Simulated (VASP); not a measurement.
# CrTe2 (P-3m1) in VASP: single point with PBEsol+D3(BJ)+U

Aim: the single point of CrTe2 with PBEsol+D3(BJ)+U.

Program: VASP 6.6.1. These are calculated values, not measurements. Logs are shortened: lines on timing, memory, paths and dates and some standing lists are left out, and cuts for length are marked.

### Step 1. The cell of the first run

Symmetry: P-3m1, No. 164, trigonal system. The conventional cell has a = 3.863 Å, b = 3.863 Å, c = 6.200 Å, α = 90.00°, β = 90.00°, γ = 120.00°. Within 3.6 Å of Cr (site symmetry -3m) lie 6 Te at 2.71 Å. Within 3.6 Å of Te (site symmetry 3m) lie 3 Cr at 2.71 Å.

### Step 2. Single point, PBEsol+D3(BJ)+U, collinear spin, ferromagnetic start

INCAR reads:

```
SYSTEM = CrTe2
  PREC = Accurate
  ENCUT = 500
  EDIFF = 1E-6
  ISMEAR = 0
  SIGMA = 0.1
  LREAL = .FALSE.
  LASPH = .TRUE.
  NELM = 200
  ALGO = Normal
  ISIF = 2
  LWAVE = .FALSE.
  LCHARG = .TRUE.
  ISPIN = 2
  MAGMOM = 2 0 0
  LORBIT = 11
  LMAXMIX = 4
  LDAU = .TRUE.
  LDAUTYPE = 2
  LDAUL = 2 -1
  LDAUU = 3.7 0
  LDAUJ = 0 0
  LDAUPRINT = 1
  GGA = PS
  IVDW = 12
  LELF = .TRUE.
  LVHAR = .TRUE.
  NBANDS = 23
  GGA_COMPAT = .FALSE.
```

KPOINTS reads:

```
regular mesh
0
G
  6 6 4
  0 0 0
```

POSCAR reads:

```
CrTe2
1.0
    3.8632595900      0.0000000000      0.0000000000
   -1.9316297950      3.3456809460      0.0000000000
    0.0000000000      0.0000000000      6.1995532120
Cr Te
1 2
Direct
    0.0000000000      0.0000000000      0.5000000000
    0.3333333300      0.6666666700      0.2521245300
    0.6666666700      0.3333333300      0.7478754700
```

Potentials or basis: VASP PAW PBE potentials, release 64 (Cr_pv, Te).

Launch:

```bash
$ cat potpaw_PBE.64/Cr_pv/POTCAR potpaw_PBE.64/Te/POTCAR > POTCAR
$ mpirun -np 1 vasp_std > vasp.out
```

OUTCAR:

```text
SYSTEM = CrTe2
   PREC = Accurate
   ENCUT = 500
   EDIFF = 1E-6
   ISMEAR = 0
   LREAL = .FALSE.
   LASPH = .TRUE.
   NELM = 200
   ISIF = 2
   ISPIN = 2
   LORBIT = 11
   GGA = PS
   IVDW = 12
 IVDW          = 12

 ion  position               nearest neighbor table
   1  0.000  0.000  0.500-   2 2.71   3 2.71   2 2.71   3 2.71   3 2.71   2 2.71
   2  0.333  0.667  0.252-   1 2.71   1 2.71   1 2.71
   3  0.667  0.333  0.748-   1 2.71   1 2.71   1 2.71

  LATTYP: Found a hexagonal cell.
 ALAT       =     3.8632595900
 C/A-ratio  =     1.6047467346

  Lattice vectors:

 A1 = (   3.8632595900,   0.0000000000,   0.0000000000)
 A2 = (  -1.9316297950,   3.3456809460,   0.0000000000)
 A3 = (   0.0000000000,   0.0000000000,   6.1995532120)

Analysis of symmetry for initial positions (statically):
=====================================================================
 Subroutine PRICEL returns:
 Original cell was already a primitive cell.

 Routine SETGRP: Setting up the symmetry group for a
 hexagonal supercell.

 Subroutine GETGRP returns: Found 12 space group operations
 (whereof 12 operations were pure point group operations)
 out of a pool of 24 trial point group operations.

The static configuration has the point symmetry D_3d.

Analysis of symmetry for dynamics (positions and initial velocities):
=====================================================================
 Subroutine PRICEL returns:
 Original cell was already a primitive cell.

 Routine SETGRP: Setting up the symmetry group for a
 hexagonal supercell.

 Subroutine GETGRP returns: Found 12 space group operations
 (whereof 12 operations were pure point group operations)
 out of a pool of 24 trial point group operations.

The dynamic configuration has the point symmetry D_3d.

Analysis of structural, dynamic, and magnetic symmetry:
=====================================================================
 Subroutine PRICEL returns:
 Original cell was already a primitive cell.

 Routine SETGRP: Setting up the symmetry group for a
 hexagonal supercell.

 Subroutine GETGRP returns: Found 12 space group operations
 (whereof 12 operations were pure point group operations)
 out of a pool of 24 trial point group operations.

The overall configuration has the point symmetry D_3d.

 Subroutine INISYM returns: Found 12 space group operations
 (whereof 12 operations are pure point group operations),
 and found     1 'primitive' translations

----------------------------------------------------------------------------------------

                                     Primitive cell

  volume of cell :      80.1307

  direct lattice vectors                    reciprocal lattice vectors
     3.863259590  0.000000000  0.000000000     0.258848772  0.149446408  0.000000000
    -1.931629795  3.345680946  0.000000000     0.000000000  0.298892816  0.000000000
     0.000000000  0.000000000  6.199553212     0.000000000  0.000000000  0.161301946

  length of vectors
     3.863259590  3.863259590  6.199553212     0.298892816  0.298892816  0.161301946

  position of ions in fractional coordinates (direct lattice)
     0.000000000  0.000000000  0.500000000
     0.333333330  0.666666670  0.252124530
     0.666666670  0.333333330  0.747875470

  ion indices of the primitive-cell ions
   primitive index   ion index
                 1           1
                 2           2
                 3           3

[... 79 lines left out ...]
   TEBEG  =    0.0;   TEEND  =   0.0 temperature during run
   PSTRESS=    0.0 pullay stress
   NELECT =      24.0000    total number of electrons
   NUPDOWN=      -1.0000    fix difference up-down
   EMIN   =  10.00;   EMAX   =-10.00  energy-range for DOS
   EFERMI =   0.00;   METHOD = LEGACY
   ISMEAR =     0;   SIGMA  =   0.10  broadening in eV -4-tet -1-fermi 0-gaus
   EFERMI_NEDOS =   21; number of points for ismear=-14 and -15
   IALGO  =     38    algorithm
   IMIX   =      4    mixing-type and parameters
     AMIX     =   0.40;   BMIX     =  1.00
     AMIX_MAG =   1.60;   BMIX_MAG =  1.00
  volume/ion in A,a.u.               =      26.71       180.25
  Fermi-wavevector in a.u.,A,eV,Ry     =   1.095332  2.069877 16.323610  1.199751
  Thomas-Fermi vector in A             =   2.231653
   LORBIT       =     11    0 simple, 1 ext, 2 COOP (PROOUT), +10 PAW based schemes
 LDA+U is selected, type is set to LDAUTYPE =  2
   angular momentum for each species LDAUL =     2   -1
   U (eV)           for each species LDAUU =   3.7  0.0
   J (eV)           for each species LDAUJ =   0.0  0.0
   GGA     = PS    functional components
   LHFCALC =     F    Hartree Fock is set to
   AEXX    =    0.0000 exact exchange contribution
   IVDW    =    12    specifies the selected vdW correction
   LEPSILON=     F    determine dielectric tensor
   LRPA    =     F    only Hartree local field effects (RPA)
 spin polarized calculation
 Gauss-broadening in eV      SIGMA  =   0.10
  energy-cutoff  :      500.00
  volume of cell :       80.13
 maximum number of plane-waves:      2048
   NGX = 15   NGY = 15   NGZ = 23

atom =   1  type =  1  l = 2

 onsite density matrix

spin component  1

  0.7831  0.0000  0.0000 -0.1597  0.0000
  0.0000  0.6414  0.0000  0.0000 -0.1597
  0.0000  0.0000  0.8841  0.0000 -0.0000
 -0.1597  0.0000  0.0000  0.6414 -0.0000
  0.0000 -0.1597 -0.0000 -0.0000  0.7831

spin component  2

  0.0764  0.0000 -0.0000  0.0685  0.0000
  0.0000  0.1239 -0.0000  0.0000  0.0685
 -0.0000 -0.0000  0.0274  0.0000 -0.0000
  0.0685  0.0000  0.0000  0.1239  0.0000
  0.0000  0.0685 -0.0000  0.0000  0.0764

 occupancies and eigenvectors

  o =  0.0274  v =  0.0000  0.0000  0.0000  0.0000  0.0000  0.0000 -0.0000  1.0000 -0.0000  0.0000      0.0000  0.0000  0.0000  0.0000  0.0000  0.0000  0.0000  0.0000  0.0000  0.0000
  o =  0.0277  v =  0.0000  0.0000  0.0000  0.0000  0.0000  0.0000 -0.5797 -0.0000 -0.0000  0.8149      0.0000  0.0000  0.0000  0.0000  0.0000  0.0000  0.0000  0.0000  0.0000  0.0000
  o =  0.0277  v =  0.0000  0.0000  0.0000  0.0000  0.0000  0.8149  0.0000 -0.0000 -0.5797 -0.0000      0.0000  0.0000  0.0000  0.0000  0.0000  0.0000  0.0000  0.0000  0.0000  0.0000
  o =  0.1726  v =  0.0000  0.0000  0.0000  0.0000  0.0000  0.0000  0.8149 -0.0000  0.0000  0.5797      0.0000  0.0000  0.0000  0.0000  0.0000  0.0000  0.0000  0.0000  0.0000  0.0000
  o =  0.1726  v =  0.0000  0.0000  0.0000  0.0000  0.0000  0.5797 -0.0000 -0.0000  0.8149  0.0000      0.0000  0.0000  0.0000  0.0000  0.0000  0.0000  0.0000  0.0000  0.0000  0.0000
  o =  0.5376  v =  0.0000 -0.8383 -0.0000  0.0000 -0.5452  0.0000  0.0000  0.0000  0.0000  0.0000      0.0000  0.0000  0.0000  0.0000  0.0000  0.0000  0.0000  0.0000  0.0000  0.0000
  o =  0.5376  v =  0.5452  0.0000  0.0000  0.8383  0.0000  0.0000  0.0000  0.0000  0.0000  0.0000      0.0000  0.0000  0.0000  0.0000  0.0000  0.0000  0.0000  0.0000  0.0000  0.0000
  o =  0.8841  v =  0.0000  0.0000 -1.0000 -0.0000 -0.0000  0.0000  0.0000  0.0000  0.0000  0.0000      0.0000  0.0000  0.0000  0.0000  0.0000  0.0000  0.0000  0.0000  0.0000  0.0000
  o =  0.8869  v = -0.0000 -0.5452 -0.0000  0.0000  0.8383  0.0000  0.0000  0.0000  0.0000  0.0000      0.0000  0.0000  0.0000  0.0000  0.0000  0.0000  0.0000  0.0000  0.0000  0.0000
  o =  0.8869  v =  0.8383 -0.0000 -0.0000 -0.5452  0.0000  0.0000  0.0000  0.0000  0.0000  0.0000      0.0000  0.0000  0.0000  0.0000  0.0000  0.0000  0.0000  0.0000  0.0000  0.0000

 number of electron      23.9999985 magnetization       2.8909429

 Free energy of the ion-electron system (eV)
  ---------------------------------------------------
  ext. energy  EPLUGINS =         0.00000000
  ---------------------------------------------------
  free energy    TOTEN  =       -15.21869197 eV

  energy without entropy =      -15.21176324  energy(sigma->0) =      -15.21522761

 E-fermi :   5.9069     XC(G=0):  -9.9084

 val. band max:        5.8786066176   @ k =   0.0000   0.0000   0.2500
 cond. band min:       5.9574884944   @ k =   0.3333   0.0000   0.2500
 fundamental gap:      0.0788818768
 Fermi energy:         5.9069246268

 spin component 1

 k-point     1 :       0.0000    0.0000    0.0000
  band No.  band energies     occupation
      1     -37.7405      1.00000
      2     -37.7126      1.00000
      3     -37.7126      1.00000
      4      -6.2445      1.00000
      5      -4.3799      1.00000
      6       0.8621      1.00000
[... 613 lines left out ...]
     22      15.5231      0.00000
     23      15.7634      0.00000
 Fermi energy:         5.9069246268

 spin component 2

 k-point     1 :       0.0000    0.0000    0.0000
  band No.  band energies     occupation
      1     -34.4595      1.00000
      2     -34.4018      1.00000
      3     -34.4018      1.00000
      4      -6.3321      1.00000
      5      -4.5683      1.00000
      6       1.2143      1.00000
[... 613 lines left out ...]
     22      16.1725      0.00000
     23      16.1725      0.00000

------------------------ aborting loop because EDIFF is reached ----------------------------------------

 Edisp (eV)   -1.37347

 E8    (eV) :    -0.9263

  FORCE on cell =-STRESS in cart. coord.  units (eV):
  Direction    XX          YY          ZZ          XY          YZ          ZX
  --------------------------------------------------------------------------------------
  -------------------------------------------------------------------------------------
  Total      -1.25657    -1.25657    -1.70527     0.00000     0.00000     0.00000
  in kB     -25.12457   -25.12457   -34.09614     0.00000     0.00000     0.00000
  external pressure =      -28.12 kB  Pullay stress =        0.00 kB

 VOLUME and BASIS-vectors are now :
 -----------------------------------------------------------------------------
  energy-cutoff  :      500.00
  volume of cell :       80.13
      direct lattice vectors                 reciprocal lattice vectors
     3.863259590  0.000000000  0.000000000     0.258848772  0.149446408  0.000000000
    -1.931629795  3.345680946  0.000000000     0.000000000  0.298892816  0.000000000
     0.000000000  0.000000000  6.199553212     0.000000000  0.000000000  0.161301946

 POSITION                                       TOTAL-FORCE (eV/Angst)
 -----------------------------------------------------------------------------------
      0.00000      0.00000      3.09978         0.000000      0.000000      0.000000
     -0.00000      2.23045      1.56306         0.000000     -0.000000     -0.196928
      1.93163      1.11523      4.63649        -0.000000      0.000000      0.196928
 -----------------------------------------------------------------------------------
    total drift:                                0.000000     -0.000000      0.000000

  FREE ENERGIE OF THE ION-ELECTRON SYSTEM (eV)
  ---------------------------------------------------
  free  energy   TOTEN  =       -16.5921657319 eV

  energy  without entropy=      -16.5852369988  energy(sigma->0) =      -16.58870137

 total charge

# of ion       s       p       d       tot
------------------------------------------
    1        0.277   6.239   4.136  10.652
    2        1.388   1.956   0.034   3.377
    3        1.388   1.956   0.034   3.377
--------------------------------------------------
tot          3.053  10.150   4.205  17.407

 magnetization (x)

# of ion       s       p       d       tot
------------------------------------------
    1        0.041   0.036   3.294   3.371
    2       -0.007  -0.217   0.006  -0.219
    3       -0.007  -0.217   0.006  -0.219
--------------------------------------------------
tot          0.026  -0.398   3.306   2.934
```

Wall time 1.7 min (1 thread of Intel Xeon 8481C, shared host); peak memory 0.26 GiB.

Results:

```yaml
Free_energy: -16.5922 eV
Pressure: -2.8 GPa
Largest_force: 0.197 eV/Å
Net_moment: 2.89 μB per cell
Site_moments: Cr +3.37; Te -0.22 μB
Valence_electrons_inside_the_program's_atomic_spheres: Cr 10.65; Te 3.38
Dispersion_energy_per_atom: -0.458 eV
```

Forces in eV/Å, atoms in the order of the input:
```
Cr   0.000  0.000  0.000
Te   0.000  0.000 -0.197
Te   0.000  0.000  0.197
```

Stress tensor (GPa, compression positive):
```
-2.51  0.00  0.00
 0.00 -2.51  0.00
 0.00  0.00 -3.41
```

Eigenvalues of the final occupation matrices:
| site | spin | trace | eigenvalues |
| --- | --- | --- | --- |
| site 1 d | 1 | 3.73 | 0.54 0.54 0.88 0.89 0.89 |
| site 1 d | 2 | 0.43 | 0.03 0.03 0.03 0.17 0.17 |

Caveat: an empty level that is flat over the whole mesh can mark a ghost state of the potentials, or a narrow d or f band; the PAW data sets were made with another functional, which shifts forces and pressure a little; spin-orbit coupling is left out, which moves the levels of the heavy elements; a cell with one magnetic atom can't hold antiferromagnetic order, which such compounds often take; the U is typed as a test and isn't derived for this compound. The state reached can hang on the start; a lower one may exist.
